α-Zirconium is the hexagonal metal from which zirconium hydrides form. Each atom has six neighbours in the basal plane and six slightly nearer ones out of it, and these distances are the yardstick for the expansion that hydrogen causes.

An experienced practitioner would go straight to r2SCAN here. LDA usually binds metals too tightly, and PBE's errors vary from one class of solid to another. r2SCAN also uses the kinetic-energy density and is meant to serve metals and hydrides alike. Hybrids suit metals poorly, and the random-phase approximation would cost far more for little expected gain. For this two-atom cell the r2SCAN relaxations took some twenty minutes of CPU time. PBEsol, a gradient functional designed for solids, serves as a cheap check on how much the choice matters.

The measurements, on a commercial polycrystalline target, come from "Bonding Structures of ZrHx Thin Films by X-ray Spectroscopy" (2017, arXiv:1711.09415).

quantity, as the paper describes it                measured  unit  conditions  method             source
bond length: Zr-Zr first path, out of basal plane  3.165     Å     –           Zr K-edge EXAFS    this paper
bond length: Zr-Zr second path, along cell edge a  3.247     Å     –           Zr K-edge EXAFS    this paper
a                                               3.233     Å     –           X-ray diffraction  this paper

The EXAFS distances carry ±0.005 Å (the paper's abstract gives 3.160 Å for the shorter one), but they were fitted as two overlapping paths within one peak, with an adjustable threshold energy.

The program is VASP. In the r2SCAN input, METAGGA selects the functional and ISIF = 3 frees both cell and atoms; the cell edges are read from the direct lattice vectors. The run refines an earlier r2SCAN relaxation.

Input file:

    === INCAR ===
    SYSTEM = Zr
    PREC     = Accurate       ! precision mode
    ENCUT    = 600            ! plane-wave cutoff, eV
    EDIFF    = 1E-7           ! SCF threshold, eV
    ISMEAR   = 1              ! smearing method
    SIGMA    = 0.1            ! smearing width, eV
    LREAL    = .FALSE.        ! projectors in reciprocal space
    LASPH    = .TRUE.         ! aspherical terms in the spheres
    NELM     = 80             ! most SCF steps
    ALGO     = Normal         ! electronic algorithm
    ISIF     = 3              ! what is computed and relaxed
    LWAVE    = .FALSE.        ! write WAVECAR
    LCHARG   = .FALSE.        ! write CHGCAR
    METAGGA  = R2SCAN         ! meta-GGA
    LMIXTAU  = .TRUE.
    IBRION   = 2              ! ionic algorithm
    NSW      = 90             ! ionic steps
    EDIFFG   = -0.005         ! ionic threshold
    === KPOINTS ===
    regular mesh
    0
    G
      15 15 7
      0 0 0
    === POSCAR ===
    Zr
    1.0
        3.2447307677     -0.0000000000      0.0000000000
       -1.6223653838      2.8100192732     -0.0000000000
       -0.0000000000      0.0000000000      5.1521592502
      Zr
         2
    Direct
         0.3333333332999970    0.6666666667000030    0.2500000000000000
         0.6666666667000030    0.3333333332999970    0.7500000000000000
    === PAW datasets ===
    Zr_sv (PBE set)
    [the cell comes from an earlier relaxation]

Run as:

    mpirun -np 1 vasp_std > vasp.out

Printed output ([...] marks what is left out):

    --- OSZICAR ---
       1 F= -.45499767E+02 E0= -.45499654E+02  d E =-.454998E+02
       2 F= -.45499774E+02 E0= -.45499669E+02  d E =-.716403E-05
    --- OUTCAR ---
    The static configuration has the point symmetry D_3d.
     Subroutine INISYM returns: Found 24 space group operations
     Found    108 irreducible k-points:
       k-points           NKPTS =    108   k-points in BZ     NKDIM =    108   number of bands    NBANDS=     16
    [...]
      in kB        0.0150730      0.0150730     -0.2242096      0.0000000     -0.0000000      0.0000000
      external PRESSURE =      -0.0646879 kB  Pullay stress =       0.0000000 kB
    [...]
     VOLUME and BASIS-vectors are now :
      energy-cutoff  :      600.00
      volume of cell :       46.98
          direct lattice vectors                 reciprocal lattice vectors
         3.245587539  0.000000000 -0.000000000     0.308110623  0.177887751  0.000000000
        -1.622793769  2.810761259  0.000000000    -0.000000000  0.355775503 -0.000000000
        -0.000000000  0.000000000  5.150265964     0.000000000 -0.000000000  0.194164730
    [...]
     POSITION                                       TOTAL-FORCE (eV/Angst)
         -0.00000      1.87384      1.28757         0.000000     -0.000000      0.000000
          1.62279      0.93692      3.86270        -0.000000      0.000000      0.000000
    [...]
      FREE ENERGIE OF THE ION-ELECTRON SYSTEM (eV)
      free  energy   TOTEN  =       -45.4997737244 eV
      energy  without entropy=      -45.4994608379  energy(sigma->0) =      -45.49966943
    [...]
     reached required accuracy - stopping structural energy minimisation
    [...]

The run used 9 min of wall time (8.6 min of CPU time) on 1 MPI rank of Intel Xeon Platinum 8559C (Emerald Rapids), shared host; peak memory 0.24 GiB.

PBEsol uses the same mesh and cutoff, starting from a database cell.

Input:

    === INCAR ===
    SYSTEM = Zr
    PREC = Accurate
    ENCUT = 600
    EDIFF = 1E-6
    ISMEAR = 1
    SIGMA = 0.1
    LREAL = .False.
    LASPH = .True.
    NELM = 80
    ALGO = Normal
    ISIF = 3
    LWAVE = .False.
    LCHARG = .False.
    GGA = PS
    IBRION = 2
    NSW = 90
    EDIFFG = -0.01
    === KPOINTS ===
    regular mesh
    0
    Gamma
      15 15 7
      0 0 0
    === POSCAR ===
    Zr
    1.0
        3.2320000000      0.0000000000      0.0000000000
       -1.6160000000      2.7989941050      0.0000000000
        0.0000000000      0.0000000000      5.1470000000
    Zr
    2
    Direct
        0.3333333333      0.6666666667      0.2500000000
        0.6666666667      0.3333333333      0.7500000000
    === PAW datasets ===
    Zr_sv (PBE set)

Launched with:

    mpirun -np 1 vasp_std > vasp.out

Printed output ([...] marks what is left out):

    --- OSZICAR ---
       1 F= -.18148062E+02 E0= -.18148317E+02  d E =-.181481E+02
       2 F= -.18147546E+02 E0= -.18147987E+02  d E =0.516260E-03
       3 F= -.18164775E+02 E0= -.18165127E+02  d E =-.167125E-01
    [...]
       5 F= -.18165080E+02 E0= -.18165428E+02  d E =-.307757E-03
       6 F= -.18165124E+02 E0= -.18165464E+02  d E =-.352045E-03
       7 F= -.18165123E+02 E0= -.18165462E+02  d E =-.351346E-03
    --- OUTCAR ---
    The static configuration has the point symmetry D_3d.
     Subroutine INISYM returns: Found 24 space group operations
     Found    108 irreducible k-points:
       k-points           NKPTS =    108   k-points in BZ     NKDIM =    108   number of bands    NBANDS=     16
    [...]
      in kB        0.5995912      0.5995912      0.3498009      0.0000000     -0.0000000      0.0000000
      external PRESSURE =       0.5163278 kB  Pullay stress =       0.0000000 kB
    [...]
     VOLUME and BASIS-vectors are now :
      energy-cutoff  :      600.00
      volume of cell :       44.94
          direct lattice vectors                 reciprocal lattice vectors
         3.185544912 -0.000000000  0.000000000     0.313918035  0.181240662 -0.000000000
        -1.592772456  2.758762819 -0.000000000     0.000000000  0.362481324 -0.000000000
         0.000000000  0.000000000  5.113534598     0.000000000  0.000000000  0.195559447
    [...]
     POSITION                                       TOTAL-FORCE (eV/Angst)
         -0.00000      1.83918      1.27838        -0.000000      0.000000     -0.000000
          1.59277      0.91959      3.83515         0.000000     -0.000000      0.000000
    [...]
      FREE ENERGIE OF THE ION-ELECTRON SYSTEM (eV)
      free  energy   TOTEN  =       -18.1651233095 eV
      energy  without entropy=      -18.1661389838  energy(sigma->0) =      -18.16546187
    [...]
     reached required accuracy - stopping structural energy minimisation
    [...]

Time: 3.2 min of wall time (3.2 min of CPU time) on 1 MPI rank of AMD EPYC 9R45 (Zen 5), shared host; peak memory 0.21 GiB.

The plane-wave set belongs to the starting cell, so the relaxation is repeated from the new one.

The input, as changes against the previous one (- removed, + added):

    -INCAR: EDIFF = 1E-6
    -INCAR: EDIFFG = -0.01
    +INCAR: EDIFF = 1E-7
    +INCAR: EDIFFG = -0.005
    -POSCAR: 3.23200 0.00000 0.00000
    -POSCAR: -1.61600 2.79899 0.00000
    -POSCAR: 0.00000 0.00000 5.14700
    +POSCAR: 3.18554 -0.00000 0.00000
    +POSCAR: -1.59277 2.75876 -0.00000
    +POSCAR: 0.00000 0.00000 5.11353
    +PAW: [the cell comes from an earlier relaxation]

Launched with:

    mpirun -np 1 vasp_std > vasp.out

What it prints ([...] marks what is left out):

    --- OSZICAR ---
       1 F= -.18164522E+02 E0= -.18164861E+02  d E =-.181645E+02
       2 F= -.18164522E+02 E0= -.18164858E+02  d E =0.458954E-06
       3 F= -.18164524E+02 E0= -.18164862E+02  d E =-.215956E-05
    --- OUTCAR ---
    The static configuration has the point symmetry D_3d.
     Subroutine INISYM returns: Found 24 space group operations
     Found    108 irreducible k-points:
       k-points           NKPTS =    108   k-points in BZ     NKDIM =    108   number of bands    NBANDS=     16
    [...]
      in kB        0.0692936      0.0692936     -0.1281520     -0.0000000      0.0000000      0.0000000
      external PRESSURE =       0.0034784 kB  Pullay stress =       0.0000000 kB
    [...]
     VOLUME and BASIS-vectors are now :
      energy-cutoff  :      600.00
      volume of cell :       44.96
          direct lattice vectors                 reciprocal lattice vectors
         3.186036856  0.000000000 -0.000000000     0.313869564  0.181212677  0.000000000
        -1.593018428  2.759188855  0.000000000     0.000000000  0.362425355  0.000000000
         0.000000000 -0.000000000  5.113978067     0.000000000  0.000000000  0.195542489
    [...]
     POSITION                                       TOTAL-FORCE (eV/Angst)
         -0.00000      1.83946      1.27849         0.000000     -0.000000      0.000000
          1.59302      0.91973      3.83548        -0.000000      0.000000      0.000000
    [...]
      FREE ENERGIE OF THE ION-ELECTRON SYSTEM (eV)
      free  energy   TOTEN  =       -18.1645242657 eV
      energy  without entropy=      -18.1655367767  energy(sigma->0) =      -18.16486177
    [...]
     reached required accuracy - stopping structural energy minimisation
    [...]

It took 1.7 min of wall time (1.7 min of CPU time) on 1 MPI rank of AMD EPYC 9R45 (Zen 5), shared host; peak memory 0.2 GiB.

The external pressure drops from 0.516 to 0.003 kB and the edge moves by less than 0.001 Å, so the cell is settled.

quantity                        unit  measured  r2SCAN: value, miss     PBEsol: value, miss
Zr–Zr distance, out of plane    Å     3.165     3.185, +0.020 (+0.6 %)  3.150, −0.015 (−0.5 %)
Zr–Zr distance, in basal plane  Å     3.247     3.246, −0.001 (0.0 %)   3.186, −0.061 (−1.9 %)
lattice constant a              Å     3.233     3.246, +0.013 (+0.4 %)  3.186, −0.047 (−1.5 %)

In an ideal crystal the in-plane distance is the edge a itself, yet the two measured values differ by 0.014 Å. No static cell can match both, so r2SCAN's hit on one and excess on the other are a single result. The paper attributes the difference mainly to EXAFS seeing short-range order and diffraction long-range order. That alone does not explain why the out-of-plane distance is shorter than the 3.179 Å given by the literature cell. The mean of the two EXAFS distances is practically that of the same cell's 3.179 and 3.232 Å; only their separation is larger, 0.082 against 0.053 Å. This suggests that the fit trades one path against the other. PBEsol's slight advantage out of plane is therefore doubtful: against 3.179 Å, r2SCAN is nearer. An earlier EXAFS value cited in the paper, 3.20 Å in plane for thin films, would favour PBEsol, but the cited lattice edges, 3.232 and 3.24 Å, do not.

Diffraction is the firmer test, though the paper states no error for the edge and reports no measured c. Zero-point and thermal motion, absent here, lengthen a lattice by roughly 0.1 to 0.5 %, so a static cell should come out short. PBEsol is short by three times the upper figure, which points to the functional. r2SCAN is already too long, and motion would add to its excess; at the upper figure the two would err about equally, in opposite directions. Zirconium expands little on warming, however, so the lower part of the range is the likelier, and there r2SCAN stays clearly nearer. Both runs use a dataset made with PBE, and whether that contributes to either miss remains open.

The other levels complete the picture.

quantity                        unit  measured  PBE, coarse k mesh, 300 eV: value, miss  LDA: value, miss        PBE: value, miss        PBE+D3(BJ): value, miss
Zr–Zr distance, out of plane    Å     3.165     3.181, +0.016 (+0.5 %)                   3.125, −0.040 (−1.3 %)  3.188, +0.023 (+0.7 %)  3.148, −0.017 (−0.5 %)
Zr–Zr distance, in basal plane  Å     3.247     3.234, −0.013 (−0.4 %)                   3.149, −0.098 (−3.0 %)  3.233, −0.014 (−0.4 %)  3.185, −0.062 (−1.9 %)
lattice constant a              Å     3.233     3.234, +0.001 (0.0 %)                    3.149, −0.084 (−2.6 %)  3.233, 0.000            3.185, −0.048 (−1.5 %)

PBE reproduces the diffraction edge. Motion would make it slightly too long as well, but r2SCAN more so. Along c the order is reversed: against the 5.147 Å of the literature cell, r2SCAN gives 5.150 and PBE 5.168 Å, and r2SCAN is also the nearer of the two in both EXAFS rows. In volume PBE lies 0.5 % above that cell and r2SCAN 0.9 %, so choosing r2SCAN brought no clear gain here. Even PBE with a coarser mesh and half the cutoff gives the same edge within 0.001 Å, though its out-of-plane distance shifts by 0.007 Å. LDA is clearly too short. Adding D3(BJ) to PBE removes 0.048 Å from the edge, probably because a pairwise atomic correction overstates dispersion in a screened metal. Relaxations with AM05 and RPBE were planned but did not finish in time, so they cannot show whether PBEsol's contraction is shared by AM05, also built with solids in mind.
